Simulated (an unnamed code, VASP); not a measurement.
# Cross-check of CuF2 (CuF2 monolayer) between VASP and the unnamed code, part 2 of 2

Wanted: the spread between two codes on one cell, functional and k mesh. The cell is taken from a series of runs on this material, whose earlier steps may have relaxed, scaled, displaced or heated it; both programs get it as it stands.

VASP 6.6.1 and the unnamed code.

So far: The structure; the unnamed code: single point, r2SCAN, DFT+U.

## Step 3: VASP: single point, r2SCAN, DFT+U

Level of this step: r2SCAN, DFT+U (Cu d 3.9 eV), spin-polarised from a ferromagnetic start; plane waves and PAW (Cu, F) (VASP).

The same cell, functional, mesh and smearing now go to VASP, with its own data sets.

Lines of VASP's logs that name or quote its potential files are left out.

File INCAR:

```
SYSTEM = CuF2
PREC = Accurate
ENCUT = 580
EDIFF = 1E-06
NELM = 200
ISMEAR = -1
SIGMA = 0.03
LREAL = .FALSE.
ALGO = Normal
METAGGA = R2SCAN
LASPH = .TRUE.
NBANDS = 53
ISPIN = 2
MAGMOM = 0.82 0.82 0.82 0.08 0.08 0.08 0.08 0.08 0.08
LDAU = .TRUE.
LDAUTYPE = 2
LDAUL = 2 -1
LDAUU = 3.9 0
LDAUJ = 0 0
LDAUPRINT = 1
LMAXMIX = 4
LORBIT = 11
LWAVE = .FALSE.
LCHARG = .FALSE.
ISIF = 2
GGA_COMPAT = .FALSE.
LMIXTAU = .TRUE.
KPAR = 2
```

File POSCAR:

```
CuF2
1.0
    3.6208140600      0.0000000000      0.0000000000
    0.0000000000     11.1983940000      0.0000000000
    0.0000000000      0.0000000000     15.0000000000
Cu F
3 6
Direct
    0.0000000000      1.0000000000      0.5000000000
    0.0000000000      0.3333333333      0.5000000000
    0.0000000000      0.6666666667      0.5000000000
    0.5000000000      1.0000000000      0.5000000000
    0.5000000000      0.3333333333      0.5000000000
    0.5000000000      0.6666666667      0.5000000000
    0.0000000000      0.1666666667      0.5000000000
    0.0000000000      0.5000000000      0.5000000000
    0.0000000000      0.8333333333      0.5000000000
```

File KPOINTS:

```
Automatic mesh
0
Gamma
7 3 1
0 0 0
```

Potentials, in the order of the species: Cu and F (PBE family, release 64).

Command:

```
$ mpirun -np 2 vasp_std
```

Numbers of over 12 decimals in the logs are rounded to 6 here.

What it wrote:

```text
[banner, memory and clock lines left out]
running    2 mpi-ranks, on    1 nodes
 distrk:  each k-point on    1 cores,    2 groups
 distr:  one band on    1 cores,    1 groups

 POSCAR found type information on POSCAR CuF
 POSCAR found :  2 types and       9 ions
|                                                                             |
|               ----> ADVICE to this user running VASP <----                  |
|                                                                             |
|     You enforced a specific xc type in the INCAR file but a different       |
|     [... a line on the potential file left out ...]
|     I HOPE YOU KNOW WHAT YOU ARE DOING!                                     |
|                                                                             |

 LDA part: xc-table for (None), standard interpolation
 POSCAR, INCAR and KPOINTS ok, starting setup
 FFT: planning ... GRIDC
 FFT: planning ... GRID_SOFT
 FFT: planning ... GRID
 WAVECAR not read
 entering main loop
       N       E                     dE             d eps       ncg     rms          rms(c)
DAV:   1     0.846286698740E+03    0.84629E+03   -0.29991E+04  1696   0.126E+03
DAV:   2     0.964508535424E+02   -0.74984E+03   -0.66281E+03  2071   0.323E+02
DAV:   3    -0.786682121123E+02   -0.17512E+03   -0.17231E+03  2320   0.185E+02
DAV:   4    -0.877877362878E+02   -0.91195E+01   -0.91005E+01  2280   0.578E+01
DAV:   5    -0.879318951433E+02   -0.14416E+00   -0.14409E+00  2250   0.730E+00    0.176E+01
DAV:   6    -0.728446138122E+02    0.15087E+02   -0.45361E+01  2648   0.101E+02    0.700E+00
DAV:   7    -0.657652667103E+02    0.70793E+01   -0.82117E+00  2535   0.208E+01    0.425E+00
DAV:   8    -0.684238082760E+02   -0.26585E+01   -0.72950E-01  2312   0.136E+01    0.264E+00
DAV:   9    -0.640724355150E+02    0.43514E+01   -0.14196E+00  2273   0.139E+01    0.157E+00
DAV:  10    -0.639655063580E+02    0.10693E+00   -0.29846E-01  2438   0.465E+00    0.741E-01
DAV:  11    -0.640598771548E+02   -0.94371E-01   -0.85089E-02  2228   0.315E+00    0.216E-01
DAV:  12    -0.637167121040E+02    0.34317E+00   -0.39848E-02  2094   0.179E+00    0.138E-01
DAV:  13    -0.631532133455E+02    0.56350E+00   -0.18736E-01  1802   0.302E+00    0.165E-01
DAV:  14    -0.631501432813E+02    0.30701E-02   -0.85400E-02  1771   0.214E+00    0.185E-01
[...]
DAV:  29    -0.631771810287E+02    0.48042E-03   -0.20246E-05  1786   0.378E-02    0.276E-03
DAV:  30    -0.631787071370E+02   -0.15261E-02   -0.32025E-04  1696   0.134E-01    0.401E-03
DAV:  31    -0.631791017770E+02   -0.39464E-03   -0.67008E-05  1706   0.671E-02    0.331E-03
DAV:  32    -0.631791083638E+02   -0.65868E-05   -0.91234E-06  1588   0.257E-02    0.324E-03
DAV:  33    -0.631792438590E+02   -0.13550E-03   -0.35820E-05  1706   0.501E-02    0.282E-03
DAV:  34    -0.631794321549E+02   -0.18830E-03   -0.31770E-05  1706   0.439E-02    0.231E-03
DAV:  35    -0.631795902302E+02   -0.15808E-03   -0.36210E-05  1706   0.455E-02    0.259E-03
DAV:  36    -0.631795910164E+02   -0.78617E-06   -0.25522E-06  1554   0.146E-02
   1 F= -.63179591E+02 E0= -.63179591E+02  d E =-.270184E-11  mag=     3.0000
```

OUTCAR, selected parts (step 3):

```text
ion  position               nearest neighbor table
   1  0.000  0.000  0.500-   4 1.81   4 1.81   9 1.87   7 1.87
   2  0.000  0.333  0.500-   5 1.81   5 1.81   7 1.87   8 1.87
   3  0.000  0.667  0.500-   6 1.81   6 1.81   9 1.87   8 1.87
   4  0.500  0.000  0.500-   1 1.81   1 1.81
   5  0.500  0.333  0.500-   2 1.81   2 1.81
   6  0.500  0.667  0.500-   3 1.81   3 1.81
   7  0.000  0.167  0.500-   2 1.87   1 1.87
   8  0.000  0.500  0.500-   2 1.87   3 1.87
   9  0.000  0.833  0.500-   3 1.87   1 1.87

  LATTYP: Found a simple orthorhombic cell.
 ALAT       =     3.6208140600
 B/A-ratio  =     3.0927835052
 C/A-ratio  =     4.1427148015

 Subroutine GETGRP returns: Found  8 space group operations
 (whereof  8 operations were pure point group operations)

The static configuration has the point symmetry D_2h.

 Found      8 irreducible k-points:

   k-points           NKPTS =      8   k-points in BZ     NKDIM =      8   number of bands    NBANDS=     53

   dimension x,y,z NGX =    28 NGY =   90 NGZ =  120
   dimension x,y,z NGXF=    56 NGYF=  180 NGZF=  240

   ENCUT  =  580.0 eV  42.63 Ry    6.53 a.u.   7.11 21.99 29.46*2*pi/ulx,y,z

   NELECT =      75.0000    total number of electrons

 k-points in reciprocal lattice and weights: Automatic mesh
   0.00000000  0.00000000  0.00000000       0.048
   0.14285714  0.00000000  0.00000000       0.095
   0.28571429  0.00000000  0.00000000       0.095
   0.42857143  0.00000000  0.00000000       0.095
   0.00000000  0.33333333  0.00000000       0.095
   0.14285714  0.33333333  0.00000000       0.190
   0.28571429  0.33333333  0.00000000       0.190
   0.42857143  0.33333333  0.00000000       0.190

atom =   1  type =  1  l = 2

 onsite density matrix

spin component  1

  0.9900 -0.0000 -0.0000  0.0000 -0.0000
 -0.0000  0.9808 -0.0000 -0.0000 -0.0000
 -0.0000 -0.0000  0.9674 -0.0000 -0.0015
  0.0000 -0.0000 -0.0000  0.9828 -0.0000
 -0.0000 -0.0000 -0.0015 -0.0000  1.0449

spin component  2

  0.9899  0.0000  0.0000  0.0000 -0.0000
  0.0000  0.9795  0.0000 -0.0000 -0.0000
  0.0000  0.0000  0.9586 -0.0000  0.0139
  0.0000 -0.0000 -0.0000  0.9816  0.0000
 -0.0000 -0.0000  0.0139  0.0000  0.2087

 occupancies and eigenvectors

  o =  0.2084  v =  0.0000  0.0000  0.0000  0.0000  0.0000  0.0000 -0.0000 -0.0185 -0.0000  0.9998      0.0000  0.0000  0.0000  0.0000  0.0000  0.0000  0.0000  0.0000  0.0000  0.0000
  o =  0.9589  v =  0.0000  0.0000  0.0000  0.0000  0.0000  0.0000  0.0000 -0.9998  0.0000 -0.0185      0.0000  0.0000  0.0000  0.0000  0.0000  0.0000  0.0000  0.0000  0.0000  0.0000
  o =  0.9673  v =  0.0000 -0.0000  0.9998  0.0000  0.0195  0.0000  0.0000  0.0000  0.0000  0.0000      0.0000  0.0000  0.0000  0.0000  0.0000  0.0000  0.0000  0.0000  0.0000  0.0000
  o =  0.9795  v =  0.0000  0.0000  0.0000  0.0000  0.0000  0.0000  1.0000  0.0000  0.0000  0.0000      0.0000  0.0000  0.0000  0.0000  0.0000  0.0000  0.0000  0.0000  0.0000  0.0000
  o =  0.9808  v =  0.0000  1.0000  0.0000 -0.0000  0.0000  0.0000  0.0000  0.0000  0.0000  0.0000      0.0000  0.0000  0.0000  0.0000  0.0000  0.0000  0.0000  0.0000  0.0000  0.0000
  o =  0.9816  v =  0.0000  0.0000  0.0000  0.0000  0.0000  0.0000  0.0000 -0.0000 -1.0000 -0.0000      0.0000  0.0000  0.0000  0.0000  0.0000  0.0000  0.0000  0.0000  0.0000  0.0000
  o =  0.9828  v =  0.0000 -0.0000  0.0000 -1.0000  0.0000  0.0000  0.0000  0.0000  0.0000  0.0000      0.0000  0.0000  0.0000  0.0000  0.0000  0.0000  0.0000  0.0000  0.0000  0.0000
  o =  0.9899  v =  0.0000  0.0000  0.0000  0.0000  0.0000  1.0000  0.0000  0.0000  0.0000  0.0000      0.0000  0.0000  0.0000  0.0000  0.0000  0.0000  0.0000  0.0000  0.0000  0.0000
  o =  0.9900  v =  1.0000  0.0000  0.0000  0.0000  0.0000  0.0000  0.0000  0.0000  0.0000  0.0000      0.0000  0.0000  0.0000  0.0000  0.0000  0.0000  0.0000  0.0000  0.0000  0.0000
  o =  1.0450  v =  0.0000 -0.0000 -0.0195 -0.0000  0.9998  0.0000  0.0000  0.0000  0.0000  0.0000      0.0000  0.0000  0.0000  0.0000  0.0000  0.0000  0.0000  0.0000  0.0000  0.0000

atom =   2  type =  1  l = 2

 onsite density matrix

spin component  1

  0.9900  0.0000  0.0000  0.0000  0.0000
  0.0000  0.9808 -0.0000  0.0000 -0.0000
  0.0000 -0.0000  0.9674  0.0000 -0.0015
  0.0000  0.0000  0.0000  0.9828  0.0000
  0.0000 -0.0000 -0.0015  0.0000  1.0449

spin component  2

  0.9899 -0.0000 -0.0000  0.0000 -0.0000
 -0.0000  0.9795 -0.0000  0.0000 -0.0000
 -0.0000 -0.0000  0.9586 -0.0000  0.0139
  0.0000  0.0000 -0.0000  0.9816  0.0000
 -0.0000 -0.0000  0.0139  0.0000  0.2087

 occupancies and eigenvectors

  o =  0.2084  v =  0.0000  0.0000  0.0000  0.0000  0.0000  0.0000  0.0000  0.0185  0.0000 -0.9998      0.0000  0.0000  0.0000  0.0000  0.0000  0.0000  0.0000  0.0000  0.0000  0.0000
  o =  0.9589  v =  0.0000  0.0000  0.0000  0.0000  0.0000  0.0000  0.0000 -0.9998 -0.0000 -0.0185      0.0000  0.0000  0.0000  0.0000  0.0000  0.0000  0.0000  0.0000  0.0000  0.0000
[...]
o =  0.9808  v =  0.0000 -1.0000 -0.0000 -0.0000  0.0000  0.0000  0.0000  0.0000  0.0000  0.0000      0.0000  0.0000  0.0000  0.0000  0.0000  0.0000  0.0000  0.0000  0.0000  0.0000
  o =  0.9816  v =  0.0000  0.0000  0.0000  0.0000  0.0000  0.0000 -0.0000 -0.0000 -1.0000 -0.0000      0.0000  0.0000  0.0000  0.0000  0.0000  0.0000  0.0000  0.0000  0.0000  0.0000
  o =  0.9828  v =  0.0000 -0.0000  0.0000  1.0000  0.0000  0.0000  0.0000  0.0000  0.0000  0.0000      0.0000  0.0000  0.0000  0.0000  0.0000  0.0000  0.0000  0.0000  0.0000  0.0000
  o =  0.9899  v =  0.0000  0.0000  0.0000  0.0000  0.0000  1.0000  0.0000  0.0000  0.0000  0.0000      0.0000  0.0000  0.0000  0.0000  0.0000  0.0000  0.0000  0.0000  0.0000  0.0000
  o =  0.9900  v =  1.0000  0.0000  0.0000  0.0000  0.0000  0.0000  0.0000  0.0000  0.0000  0.0000      0.0000  0.0000  0.0000  0.0000  0.0000  0.0000  0.0000  0.0000  0.0000  0.0000
  o =  1.0450  v =  0.0000  0.0000 -0.0195  0.0000  0.9998  0.0000  0.0000  0.0000  0.0000  0.0000      0.0000  0.0000  0.0000  0.0000  0.0000  0.0000  0.0000  0.0000  0.0000  0.0000

 average (electrostatic) potential at core
       1 -81.4562       2 -81.4562       3 -81.4562       4 -87.6138       5 -87.6138
       6 -87.6138       7 -87.2313       8 -87.2313       9 -87.2313

 E-fermi :  -4.7565

 spin component 1
 k-point     1 :       0.0000    0.0000    0.0000
  band No.  band energies     occupation
    ...
     35      -7.5114      1.00000
     36      -7.3050      1.00000
     37      -7.3050      1.00000
     38      -7.1655      1.00000
     39      -7.1655      1.00000
     40      -0.5388      0.00000
     41       1.0359      0.00000
     42       1.0359      0.00000
     43       1.0662      0.00000
     44       1.4623      0.00000
    ...

 k-point     2 :       0.1429    0.0000    0.0000
  band No.  band energies     occupation
    ...
     35      -7.4357      1.00000
     36      -7.2976      1.00000
     37      -7.2976      1.00000
     38      -7.0278      1.00000
     39      -7.0278      1.00000
     40      -0.1825      0.00000
     41       1.2557      0.00000
     42       1.2901      0.00000
     43       1.2901      0.00000
     44       1.7061      0.00000
    ...

 k-point     3 :       0.2857    0.0000    0.0000
  band No.  band energies     occupation
    ...
     35      -7.2883      1.00000
     36      -7.2745      1.00000
     37      -7.2745      1.00000
     38      -6.3628      1.00000
     39      -6.3628      1.00000
     40       0.7546      0.00000
     41       1.8020      0.00000
     42       2.0346      0.00000
     43       2.0346      0.00000
     44       2.4288      0.00000
    ...

 k-point     4 :       0.4286    0.0000    0.0000
  band No.  band energies     occupation
    ...
     35      -7.1901      1.00000
     36      -7.0389      1.00000
     37      -7.0389      1.00000
     38      -5.8779      1.00000
     39      -5.8779      1.00000
     40       1.9594      0.00000
     41       2.5649      0.00000
     42       2.9763      0.00000
     43       2.9763      0.00000
     44       3.1233      0.00000
    ...

 k-point     5 :       0.0000    0.3333    0.0000
  band No.  band energies     occupation
    ...
     35      -7.5512      1.00000
     36      -7.4523      1.00000
     37      -7.3120      1.00000
     38      -7.1511      1.00000
     39      -7.0756      1.00000
     40      -0.3363      0.00000
     41       0.2257      0.00000
     42       1.1742      0.00000
     43       1.4915      0.00000
     44       1.6009      0.00000
    ...

 k-point     6 :       0.1429    0.3333    0.0000
  band No.  band energies     occupation
    ...
     35      -7.4137      1.00000
     36      -7.1911      1.00000
     37      -7.1562      1.00000
     38      -7.1460      1.00000
     39      -7.0071      1.00000
     40      -0.0006      0.00000
     41       0.5172      0.00000
     42       1.3609      0.00000
     43       1.6685      0.00000
     44       1.8437      0.00000
    ...

  Total        8.7047004      0.9901034     -0.2912094      0.0000000      0.0000000      0.0000000
  in kB       22.9303765      2.6081821     -0.7671189      0.0000000      0.0000000      0.0000000
  external PRESSURE =       8.2571465 kB  Pullay stress =       0.0000000 kB

  energy-cutoff  :      580.00
  volume of cell :      608.21
      direct lattice vectors                 reciprocal lattice vectors
     3.620814060  0.000000000  0.000000000     0.276180987  0.000000000  0.000000000
     0.000000000 11.198394000  0.000000000     0.000000000  0.089298519  0.000000000
     0.000000000  0.000000000 15.000000000     0.000000000  0.000000000  0.066666667

 POSITION                                       TOTAL-FORCE (eV/Angst)
 -----------------------------------------------------------------------------------
      0.00000      0.00000      7.50000        -0.000000      0.000000     -0.000000
      0.00000      3.73280      7.50000         0.000000      0.000000      0.000000
      0.00000      7.46560      7.50000         0.000000      0.000000      0.000000
      1.81041      0.00000      7.50000        -0.000000      0.000000     -0.000000
      1.81041      3.73280      7.50000        -0.000000      0.000000     -0.000000
      1.81041      7.46560      7.50000         0.000000      0.000000      0.000000
      0.00000      1.86640      7.50000        -0.000000     -0.000000     -0.000000
      0.00000      5.59920      7.50000        -0.000000      0.000000     -0.000000
      0.00000      9.33199      7.50000        -0.000000      0.000000      0.000000
 -----------------------------------------------------------------------------------
    total drift:                               -0.000000      0.000000      0.000000

  FREE ENERGIE OF THE ION-ELECTRON SYSTEM (eV)
  ---------------------------------------------------
  free  energy   TOTEN  =       -63.1795910164 eV

  energy  without entropy=      -63.1795910164  energy(sigma->0) =      -63.17959102

 total charge
# of ion       s       p       d       tot
------------------------------------------
    1        0.339   0.405   9.064   9.808
    2        0.339   0.405   9.064   9.808
    3        0.339   0.405   9.064   9.808
    4        1.731   4.431   0.000   6.162
    5        1.731   4.431   0.000   6.162
    6        1.731   4.431   0.000   6.162
    7        1.730   4.411   0.000   6.141
    8        1.730   4.411   0.000   6.141
    9        1.730   4.411   0.000   6.141
--------------------------------------------------
tot         11.398  27.743  27.192  66.334

 magnetization (x)
# of ion       s       p       d       tot
------------------------------------------
    1        0.008   0.010   0.848   0.865
    2        0.008   0.010   0.848   0.865
    3        0.008   0.010   0.848   0.865
    4        0.006   0.063   0.000   0.069
    5        0.006   0.063   0.000   0.069
    6        0.006   0.063   0.000   0.069
    7        0.006   0.070   0.000   0.076
    8        0.006   0.070   0.000   0.076
    9        0.006   0.070   0.000   0.076
--------------------------------------------------
tot          0.060   0.429   2.543   3.031

[... 6 further parts left out ...]
```

## Step 4: Comparison

Known differences besides the potentials themselves: VASP starts from the moments at which the unnamed code ended; U acts on the PAW sphere in VASP and on atomic orbitals in the unnamed code, so only states and trends compare; VASP keeps PBE cores, the unnamed code makes them for the functional; the data sets hold 99 valence electrons in the unnamed code (on its default PAW (the set named soft_2) files) and 75 in VASP; the cutoff is 500 eV in the unnamed code and 580 eV in VASP; site moments are counted in spheres of each program's own size. Total energies have different zeros and are not compared.

The two programs side by side:

| quantity | unnamed code | VASP | difference |
| --- | --- | --- | --- |
| gap on the k mesh (eV) | 1.563 | 1.982 | -0.420 |
| total moment (μB) | 3.00 | 3.00 | 0.00 |
| moment on Cu1 (μB) | 0.82 | 0.86 | -0.05 |
| moment on Cu2 (μB) | 0.82 | 0.86 | -0.05 |
| moment on Cu3 (μB) | 0.82 | 0.86 | -0.05 |
| moment on F8 (μB) | 0.08 | 0.08 | +0.01 |
| moment on F7 (μB) | 0.08 | 0.08 | +0.01 |
| moment on F9 (μB) | 0.08 | 0.08 | +0.01 |
| moment on F6 (μB) | 0.08 | 0.07 | +0.01 |
| moment on F4 (μB) | 0.08 | 0.07 | +0.01 |

A gap on the mesh is an upper bound, since the band edges may lie between its points. Where the cell holds vacuum, a pressure given here is an average over it and none of the material.

## Step 5: What the set-up changes

Further runs change the set-up of one program: the unnamed code's method, potentials or start, or VASP's data sets, cutoff or form of LDA. The table gives the unnamed code less VASP for each quantity, since a change that brings one quantity closer may part another.

| run | gap on the k mesh (eV) | total moment (μB) |
| --- | --- | --- |
| as above | -0.42 | 0 |
| VASP with the data sets Cu_sv_GW and F and a cutoff of 670 eV | -0.69 | 0 |

## Step 6: Summary of results

```json
{
  "difference in gap on the k mesh (single point, r2SCAN, DFT+U)": "-0.42 eV"
}
```

What this shows: The difference in gap on the k mesh is -0.42 eV (single point, r2SCAN, DFT+U). The data sets hold unlike numbers of valence electrons (99 in the unnamed code and 75 in VASP), so part of the differences may come from the potentials. Single point, r2SCAN, DFT+U, VASP with the data sets Cu_sv_GW and F and a cutoff of 670 eV: the difference in gap on the k mesh goes from -0.42 to -0.69 eV. How closely two codes agree says nothing of how well the functional describes the real material.

[Lines on the potential files, build, host, timing and source positions are cut from VASP's logs without a mark.]

[Logs are printed without paths, hosts, clocks, repeated set-up lines and the standing remarks that a program may print on its own settings, such as how far it seeks lower states.]

[Hosts, paths, dates, database ids (printed as entryN), source tags and the programs' standing remarks are cut or masked in the printed files.]

[VASP runs that did not converge can be left out without a line of their own.]
